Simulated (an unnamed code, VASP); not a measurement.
# AlPt: VASP beside the unnamed code

One calculation is typed for both programs; each brings its own data sets. How far apart do they land? The cell is taken from a series of runs on this material, whose earlier steps may have relaxed, scaled, displaced or heated it; both programs get it as it stands.

Method: plane waves, with VASP 6.6.1 beside it; PBEsol, in the unnamed code.

## (1) Starting point

It takes space group Pm-3m (No. 221, cubic). Conventional cell: a = 3.060 Å, b = 3.060 Å, c = 3.060 Å, α = 90.00°, β = 90.00°, γ = 90.00°. Nearest to Al lie 8 Pt at 2.65 Å. Nearest to Pt lie 8 Al at 2.65 Å. Farther neighbours are not listed.

## (2) VASP: relaxation of cell and atoms, PBEsol

The relaxed volume is the usual yardstick between codes: in a stiff, nearly cubic crystal its relative difference is about their pressure difference at one cell divided by the bulk modulus.

Lines of VASP's logs that name or quote its potential files are left out.

File INCAR:

```
SYSTEM = AlPt
PREC = Accurate
ENCUT = 500
EDIFF = 1E-07
NELM = 120
ISMEAR = 1
SIGMA = 0.2
LREAL = .FALSE.
ALGO = Normal
GGA = PS
NBANDS = 12
LASPH = .TRUE.
LORBIT = 11
LWAVE = .FALSE.
LCHARG = .FALSE.
ISIF = 3
IBRION = 2
NSW = 80
EDIFFG = -0.005
GGA_COMPAT = .FALSE.
NELMIN = 4
KPAR = 2
```

File POSCAR:

```
AlPt
1.0
    3.0598760000      0.0000000000      0.0000000000
    0.0000000000      3.0598760000      0.0000000000
    0.0000000000      0.0000000000      3.0598760000
Al Pt
1 1
Direct
    0.0000000000      0.0000000000      0.0000000000
    0.5000000000      0.5000000000      0.5000000000
```

File KPOINTS:

```
Automatic mesh
0
Gamma
16 16 16
0 0 0
```

The projector-augmented-wave data sets are Al and Pt (PBE family, release 64).

Started as:

```bash
> mpirun -np 2 vasp_std
```

Numbers of over 12 decimals in the logs are rounded to 6 here.

What it wrote:

```text
[banner, memory and clock lines left out]
running    2 mpi-ranks, on    1 nodes
 distrk:  each k-point on    1 cores,    2 groups
 distr:  one band on    1 cores,    1 groups

 POSCAR found type information on POSCAR AlPt
 POSCAR found :  2 types and       2 ions
|                                                                             |
|               ----> ADVICE to this user running VASP <----                  |
|                                                                             |
|     You enforced a specific xc type in the INCAR file but a different       |
|     [... a line on the potential file left out ...]
|     I HOPE YOU KNOW WHAT YOU ARE DOING!                                     |
|                                                                             |

 LDA part: xc-table for (Slater+PW92), standard interpolation
 POSCAR, INCAR and KPOINTS ok, starting setup
 FFT: planning ... GRIDC
 FFT: planning ... GRID_SOFT
 FFT: planning ... GRID
 WAVECAR not read
 entering main loop
       N       E                     dE             d eps       ncg     rms          rms(c)
DAV:   1     0.425941591577E+02    0.42594E+02   -0.56141E+03  4080   0.876E+02
DAV:   2    -0.123388010721E+02   -0.54933E+02   -0.50622E+02  4512   0.178E+02
DAV:   3    -0.135203850876E+02   -0.11816E+01   -0.11733E+01  4820   0.246E+01
DAV:   4    -0.135266918556E+02   -0.63068E-02   -0.63058E-02  4324   0.222E+00
DAV:   5    -0.135267589499E+02   -0.67094E-04   -0.67096E-04  4740   0.232E-01    0.113E+01
DAV:   6    -0.130101021014E+02    0.51666E+00   -0.23583E+00  4140   0.124E+01    0.426E+00
DAV:   7    -0.129577028303E+02    0.52399E-01   -0.64101E-02  4172   0.215E+00    0.254E+00
DAV:   8    -0.129360258536E+02    0.21677E-01   -0.17596E-02  4524   0.100E+00    0.254E-01
DAV:   9    -0.129359408879E+02    0.84966E-04   -0.42239E-04  4420   0.156E-01    0.894E-02
DAV:  10    -0.129359337590E+02    0.71289E-05   -0.46118E-05  4516   0.647E-02    0.932E-03
DAV:  11    -0.129359336915E+02    0.67475E-07   -0.10657E-06  4512   0.890E-03    0.338E-03
DAV:  12    -0.129359335479E+02    0.14368E-06   -0.94096E-08  2680   0.215E-03    0.854E-04
DAV:  13    -0.129359335043E+02    0.43556E-07   -0.42159E-09  2204   0.551E-04
   1 F= -.12935934E+02 E0= -.12936379E+02  d E =-.129359E+02
 curvature:   0.00 expect dE= 0.000E+00 dE for cont linesearch  0.000E+00
 trial: gam= 0.00000 g(F)=  0.000E+00 g(S)=  0.873E-05 ort = 0.000E+00 (trialstep = 0.100E+01)
 search vector abs. value=  0.873E-05
 bond charge predicted
       N       E                     dE             d eps       ncg     rms          rms(c)
DAV:   1    -0.129360132700E+02   -0.79722E-04   -0.13256E-03  4104   0.349E-01    0.607E-02
DAV:   2    -0.129359329539E+02    0.80316E-04   -0.41841E-04  4052   0.169E-01    0.140E-02
DAV:   3    -0.129359308931E+02    0.20608E-05   -0.58538E-06  4148   0.216E-02    0.794E-03
DAV:   4    -0.129359300598E+02    0.83334E-06   -0.12088E-06  4264   0.606E-03    0.164E-03
DAV:   5    -0.129359300216E+02    0.38163E-07   -0.52336E-08  2272   0.177E-03
   2 F= -.12935930E+02 E0= -.12936376E+02  d E =0.348270E-05
 trial-energy change:    0.000003  1 .order    0.000003   -0.000009    0.000014
 step:   0.3385(harm=  0.3788)  dis= 0.00000  next Energy=   -12.935935 (dE=-0.145E-05)
 bond charge predicted
       N       E                     dE             d eps       ncg     rms          rms(c)
DAV:   1    -0.129359703778E+02   -0.40318E-04   -0.57692E-04  4088   0.230E-01    0.403E-02
DAV:   2    -0.129359352635E+02    0.35114E-04   -0.18287E-04  4044   0.112E-01    0.921E-03
DAV:   3    -0.129359347088E+02    0.55479E-06   -0.25738E-06  4104   0.143E-02    0.520E-03
DAV:   4    -0.129359348049E+02   -0.96151E-07   -0.52665E-07  4248   0.401E-03
   3 F= -.12935935E+02 E0= -.12936380E+02  d E =-.130060E-05
 curvature:  -0.19 expect dE=-0.132E-09 dE for cont linesearch -0.132E-09
 trial: gam=-0.00889 g(F)=  0.660E-66 g(S)=  0.702E-09 ort = 0.783E-07 (trialstep = 0.868E+00)
 search vector abs. value=  0.100E-09
 reached required accuracy - stopping structural energy minimisation
```

Parts of OUTCAR (step 2):

```text
ion  position               nearest neighbor table
   1  0.000  0.000  0.000-   2 2.65   2 2.65   2 2.65   2 2.65   2 2.65   2 2.65   2 2.65   2 2.65

  LATTYP: Found a simple cubic cell.
 ALAT       =     3.0598760000

 Subroutine GETGRP returns: Found 48 space group operations
 (whereof 48 operations were pure point group operations)

The static configuration has the point symmetry O_h .

 Found    165 irreducible k-points:

   k-points           NKPTS =    165   k-points in BZ     NKDIM =    165   number of bands    NBANDS=     12

   dimension x,y,z NGX =    24 NGY =   24 NGZ =   24
   dimension x,y,z NGXF=    48 NGYF=   48 NGZF=   48

   ENCUT  =  500.0 eV  36.75 Ry    6.06 a.u.   5.58  5.58  5.58*2*pi/ulx,y,z

   NELECT =      13.0000    total number of electrons

 k-points in reciprocal lattice and weights: Automatic mesh
   0.00000000  0.00000000  0.00000000       0.000
   0.06250000  0.00000000  0.00000000       0.001
   0.12500000  0.00000000  0.00000000       0.001
   0.18750000  0.00000000  0.00000000       0.001
   0.25000000  0.00000000  0.00000000       0.001
   0.31250000  0.00000000  0.00000000       0.001
   0.37500000  0.00000000  0.00000000       0.001
   0.43750000  0.00000000  0.00000000       0.001
   0.50000000  0.00000000  0.00000000       0.001
[...]
0.50000000  0.50000000  0.43750000       0.001
   0.50000000  0.50000000  0.50000000       0.000

 average (electrostatic) potential at core
       1 -69.5607       2 -63.2630

 E-fermi :  11.1147

 k-point     1 :       0.0000    0.0000    0.0000
  band No.  band energies     occupation
    ...
      2       5.2921      2.00000
      3       5.2921      2.00000
      4       8.4115      2.00000
      5       8.4115      2.00000
      6       8.4115      2.00000
      7      15.0162     -0.00000
      8      15.0162     -0.00000
      9      15.0162     -0.00000
     10      20.2654      0.00000
     11      20.2654      0.00000
    ...

 k-point     2 :       0.0625    0.0000    0.0000
  band No.  band energies     occupation
    ...
      2       5.3132      2.00000
      3       5.3203      2.00000
      4       8.3363      2.00000
      5       8.3363      2.00000
      6       8.4191      2.00000
      7      14.5662     -0.00000
      8      15.1521      0.00000
      9      15.1521      0.00000
     10      20.1163      0.00000
     11      20.4906      0.00000
    ...

 k-point     3 :       0.1250    0.0000    0.0000
  band No.  band energies     occupation
    ...
      2       5.3740      2.00000
      3       5.3918      2.00000
      4       8.1344      2.00000
      5       8.1344      2.00000
      6       8.4409      2.00000
      7      13.5718     -0.00000
      8      15.5359      0.00000
      9      15.5359      0.00000
     10      19.7136      0.00000
     11      20.7076      0.00000
    ...

  Total        0.0000985      0.0000985      0.0000985     -0.0000000     -0.0000000      0.0000000
  in kB        0.0055052      0.0055052      0.0055052     -0.0000000     -0.0000000      0.0000000
  external PRESSURE =       0.0055052 kB  Pullay stress =       0.0000000 kB

  energy-cutoff  :      500.00
  volume of cell :       28.66
      direct lattice vectors                 reciprocal lattice vectors
     3.060150422  0.000000000  0.000000000     0.326781322 -0.000000000 -0.000000000
     0.000000000  3.060150422 -0.000000000    -0.000000000  0.326781322  0.000000000
     0.000000000 -0.000000000  3.060150422    -0.000000000  0.000000000  0.326781322

 POSITION                                       TOTAL-FORCE (eV/Angst)
 -----------------------------------------------------------------------------------
      0.00000      0.00000      0.00000        -0.000000      0.000000      0.000000
      1.53008      1.53008      1.53008         0.000000     -0.000000      0.000000
 -----------------------------------------------------------------------------------
    total drift:                                0.000000     -0.000000     -0.000000

  FREE ENERGIE OF THE ION-ELECTRON SYSTEM (eV)
  ---------------------------------------------------
  free  energy   TOTEN  =       -12.9359348049 eV

  energy  without entropy=      -12.9372706866  energy(sigma->0) =      -12.93638010

 reached required accuracy - stopping structural energy minimisation

 total charge
# of ion       s       p       d       tot
------------------------------------------
    1        0.353   0.378   0.000   0.731
    2        0.693   0.622   8.227   9.542
--------------------------------------------------
tot          1.046   1.000   8.227  10.273

[... 3 further parts left out ...]
```

## (3) the unnamed code: relaxation of cell and atoms, PBEsol

The unnamed code runs on its PAW soft_1 files.

The same cell, functional, mesh and smearing now go to the unnamed code, which takes its cutoff from its data sets.

File input.yaml:

```yaml
crystal:
  lattice:
    - [3.0598761606, 0.0, 0.0]
    - [0.0, 3.0598761606, 0.0]
    - [0.0, 0.0, 3.0598761606]
  atoms:
    - { symbol: Al, position: [0.0, 0.0, 0.0] }
    - { symbol: Pt, position: [0.5, 0.5, 0.5] }
kpoints:
  mp_grid: { grid: [16, 16, 16] }
hamiltonian:
  xc: pbesol
  pseudopotentials: { kind: paw, paw: { folder: soft_1 }, xc_functional: pbe }
scf:
  occupations: { method: methfessel_paxton, width: 0.2 }
output:
  forces: true
  stress: true
  eigenvalues: true
relax:
  adjacent_minimum: "off"
  f_tol: 0.001
  max_steps: 60
  cell: { stress_tol: 0.01 }
```

Started as:

```bash
> dft run input.yaml --threads 4 --pin off --max-ram 10240MiB --backend cpu --events-out ev --progress --plain --runs-dir out
```

What it wrote:

```text
Engine: dft, x86_64-unknown-linux-gnu
Pseudopotentials: kind: paw
Pseudopotential: Al, paw, valence charge 3, recommended cutoff 420 eV (normal), soft_1/Al.paw
Pseudopotential: Pt, paw, valence charge 18, recommended cutoff 420 eV (normal), soft_1/Pt.paw
Functional definition: PBEsol
  exchange = pbesol_x
  correlation = pbesol_c
Crystal: 2 atoms, lattice volume = 28.649 Å³
Basis set: ecut = 420 eV, 587 PW (Γ), exchange–correlation on 48×48×48 points (8 copies of the dense FFT grid, shifted against one another)
Bands: 15, of which v1, the nominal top of the filled ones, is band 11 counted from 1 (10 counted from 0)
Symmetry: 48 space group operations
Space group: Pm-3m (ITA 221), of the structure as read, at distance tolerance 3.1e-5 Å
k-points: 165 of 4096
Non-local potential: Al, projectors of the file, l = 0: 2, l = 1: 2, l = 2: 1
Non-local potential: Pt, projectors of the file, l = 0: 3, l = 1: 2, l = 2: 2, l = 3: 1
PAW form: soft (Blöchl's): semilocal exchange-correlation on the pseudo side does not see the compensation charge
PAW frozen core: Al, regenerated for the run's functional, and the local potential with it (the file was generated under x = pbe(κ = 0.804, μ = 0.219515), c = pbe(β = 0.066725))
PAW frozen core: Pt, regenerated for the run's functional, and the local potential with it (the file was generated under x = pbe(κ = 0.804, μ = 0.219515), c = pbe(β = 0.066725))
PAW one-centre angular grid: Al, 110 points (default); XC on 64 Gauss nodes
PAW one-centre angular grid: Pt, 590 points (default); XC on 64 Gauss nodes
Initial density: superposition of atomic densities (chi_scale 0.1, normalization cell, long waves kept (reshape's long-wave potential 0.00 eV rms))
Initial wavefunctions: pseudopotential atomic-orbital guess
Functional: x = pbesol(κ = 0.804, μ = 0.123457), c = pbesol(β = 0.046)
SCF iter   1: F=—  HF=-12912.590342 eV  |F-HF|=—  |Δ(HF+E_count)|=         —  Δρ=9.40e-2  dr2=3.04e0  ethr=3.10e-3  ⟨swp⟩=4.2  Hψ=11316  notcnv=0
preconditioner: auto → none  [metal: Δε(μ)=0.020 eV  Ē_g=10.084 eV  σ=0.200 eV  W_gap=0.08  n_scr=6 (ndim 8)  ℏωp=25.0 eV  f_vac=0.000  D(μ)=0.87/eV (n_scr^D=6)  sad-step TF]
SCF iter   2: F=—  HF=-12912.092667 eV  |F-HF|=—  |Δ(HF+E_count)|=   4.98e-1  S|Δr|=    0.00e0  Δρ=5.64e-2  dr2=1.13e0  ethr=3.10e-3  ⟨swp⟩=2.3  Hψ=4641  notcnv=0  defer=31
SCF iter   3: F=—  HF=-12911.804940 eV  |F-HF|=—  |Δ(HF+E_count)|=   2.88e-1  S|Δr|=    0.00e0  Δρ=4.29e-3  dr2=6.63e-3  ethr=3.10e-3  ⟨swp⟩=2.0  Hψ=4012  notcnv=0  defer=31
SCF iter   4: F=—  HF=-12911.803573 eV  |F-HF|=—  |Δ(HF+E_count)|=   1.37e-3  S|Δr|=    0.00e0  Δρ=4.02e-4  dr2=3.22e-5  ethr=3.16e-5  ⟨swp⟩=1.0  Hψ=3798  notcnv=0  defer=32
SCF iter   5: F=—  HF=-12911.803573 eV  |F-HF|=—  |Δ(HF+E_count)|=   1.49e-7  S|Δr|=    0.00e0  Δρ=1.04e-4  dr2=2.45e-6  ethr=1.53e-7  ⟨swp⟩=2.2  Hψ=3659  notcnv=0  defer=32
SCF iter   6: F=-12911.803572 eV  HF=-12911.803572 eV  |F-HF|=5.23e-9  |Δ(HF+E_count)|=   4.93e-7  S|Δr|=    0.00e0  Δρ=6.06e-6  dr2=7.03e-9  ethr=4.76e-10  ⟨swp⟩=4.0  Hψ=10157  notcnv=0
SCF 1 converged in 6 iterations: F = -12911.803572 eV  dr2 = 7.03e-9
  greatest PAW one-centre occupation: 1.000 electrons in one spin orbital (limit 2), on the Pt atom at site 1 (counted from 0), in its partial waves of l = 0
relax step   1: F+E_penalty+E_count = -12911.80357239 eV  Δ(F+E_penalty+E_count) = +0.000e0 eV  max|allowed force component| = 3.045e-29 eV/Å  Δτ_max = 0.0000 Å  P = +0.064 GPa  Ω = 28.649 Å³  (6 SCF iters, dr2 threshold 1.00e-7 eV, accepted)
[...]
relax step   2: F+E_penalty+E_count = -12911.80356922 eV  Δ(F+E_penalty+E_count) = +3.166e-6 eV  max|allowed force component| = 1.357e-29 eV/Å  Δτ_max = 0.0000 Å  P = -0.039 GPa  Ω = 28.664 Å³  energy of the carried Pulay correction = -4.298e-6 eV  (3 SCF iters, dr2 threshold 1.04e-8 eV, accepted)
[...]
relax step   3: F+E_penalty+E_count = -12911.80357153 eV  Δ(F+E_penalty+E_count) = -2.310e-6 eV  max|allowed force component| = 3.098e-30 eV/Å  Δτ_max = 0.0000 Å  P = -0.000 GPa  Ω = 28.658 Å³  energy of the carried Pulay correction = -2.673e-6 eV  (3 SCF iters, dr2 threshold 3.83e-9 eV, accepted)
[...]
relax step   4: F+E_penalty+E_count = -12911.80357518 eV  Δ(F+E_penalty+E_count) = -3.643e-6 eV  max|allowed force component| = 2.186e-30 eV/Å  Δτ_max = 0.0000 Å  P = -0.000 GPa  Ω = 28.658 Å³  stress off target by 3.51e-4 GPa  SCF on the basis re-selected at this cell (its energy is not comparable with the rows above)  (4 SCF iters)
basis re-selected at this cell: Δ(F+E_penalty+E_count) = -3.643e-6 eV, ΔP = -0.000 GPa vs the last step (what re-selecting the basis moved, of the pressure what is left beyond the Pulay correction that the steps carried, after the strain that the cell walked since its last selection, with what the two solves' SCF thresholds leave and, on support functions, any second-order correction that the steps lacked; it is no m [...]
SCF converged after 4 iterations
Stability not checked: this state was not tested for a lower state beside it, because cold or Methfessel-Paxton smearing, or corrected tetrahedra, fill the levels in a way that the test cannot read (fill_not_monotonic; see scf.lower_state_search)
Free energy (F): -12911.803575 eV
Harris-Foulkes:  -12911.803575 eV  (|F-HF|=3.64e-12)
Internal energy: -12911.804910 eV  (E = F + TS)
E sigma→0 (E₀):  -12911.803909 eV
Entropy (-TS):   0.001334 eV (0.667 meV/atom)
Fermi energy:    17.445589 eV
--- Per-component energies (eV) ---
  E_band       = -211.501486
  E_kinetic    = 624.319170
  E_local      = -2080.394066  (includes V_loc(G=0)·N_el)
  E_nonlocal   = 216.432091
  E_hartree    = 827.976088
  E_xc         = -270.674649
  E_vxc        = -303.260332  (∫ρ·V_xc dr)
  E_paw        = -9803.097829  (= ΣΔE_a)
  E_vpaw       = -324.551624  (= ΣTr[D̂ρ^β])
  E_aug_tail   = 0.001089  (compensation charges beyond the density's cutoff)
  E_ewald      = -2426.672975
  E_core_change = 0.306170  (= ΣΔE_core)
  E_smearing   = 0.001334  (= −TS)
  E_closure    = 0.000000  (closes the sum)
  Σ components = -12911.803575   (vs F -12911.803575, Δ=0.00e0)
--- Forces (eV/Å), atoms counted from 1 ---
  atom   1  Al     0.00000000    -0.00000000    -0.00000000
  atom   2  Pt    -0.00000000     0.00000000     0.00000000
  max |Σ_I F_I| component: 4.04e-30 eV/Å
--- Stress (GPa, compression-positive) ---
       -0.000351       0.000000      -0.000000
        0.000000      -0.000351      -0.000000
       -0.000000      -0.000000      -0.000351
  P = ⅓ Tr σ = -0.0004 GPa (-0.004 kbar)
--- Band table (eV; the first three rows and the last of 165) ---
  k-point 0: bands = [... 7 lower, 14.7399, 14.7399, 14.7399, 21.3494, 21.3494, 21.3494, 26.5510, 26.5510]
  k-point 1: bands = [... 7 lower, 14.6647, 14.6647, 14.7475, 20.8991, 21.4850, 21.4850, 26.4036, 26.7797]
  k-point 2: bands = [... 7 lower, 14.4629, 14.4629, 14.7695, 19.9043, 21.8679, 21.8679, 26.0050, 27.0067]
  k-point 164: bands = [... 7 lower, 16.1057, 16.1057, 18.1769, 19.1731, 19.1731, 19.1731, 22.4242, 23.6468]
--- Relaxed structure (3 steps of the walk, 3 accepted, 1 SCFs on fresh bases) ---
  F+E_penalty+E_count = -12911.80357518 eV   max|allowed force component| = 2.186e-30 eV/Å   (the final SCF, on the basis selected at the relaxed cell)
  cell:  # Å, volume = 28.6583 Å³
    - [3.060201, 0, 0]
    - [0, 3.060201, 0]
    - [0, 0, 3.060201]
  atoms:
    - { symbol: Al, position: [0, 0, 0] }
    - { symbol: Pt, position: [0.5, 0.5, 0.5] }
```

Wall time 3 s (4 threads of Intel Xeon Platinum 8488C (Sapphire Rapids), shared host); peak memory 0.45 GiB.

## (4) Comparison

Known differences besides the potentials themselves: the data sets hold 21 valence electrons in the unnamed code (on its PAW soft_1 files) and 13 in VASP; the cutoff is 420 eV in the unnamed code and 500 eV in VASP; the unnamed code makes its cores anew for this functional, VASP keeps those of its PBE data sets; the unnamed code adds a Pulay correction to the stress that steers its cell, VASP none. Total energies have different zeros and are not compared.

Compared:

| quantity | unnamed code | VASP | difference |
| --- | --- | --- | --- |
| volume (Å³) | 28.66 | 28.66 | +0.00 % |
| edge a after relaxation, in the typed setting (Å) | 3.060 | 3.060 | +0.00 % |

(Part 1 of 2 ends here.)

[Lines on the potential files, build, host, timing and source positions are cut from VASP's logs without a mark.]

[Logs are printed without paths, hosts, clocks, repeated set-up lines and the standing remarks that a program may print on its own settings, such as how far it seeks lower states.]

[Hosts, paths, dates, database ids (printed as entryN), source tags and the programs' standing remarks are cut or masked in the printed files.]

[VASP runs that did not converge can be left out without a line of their own.]
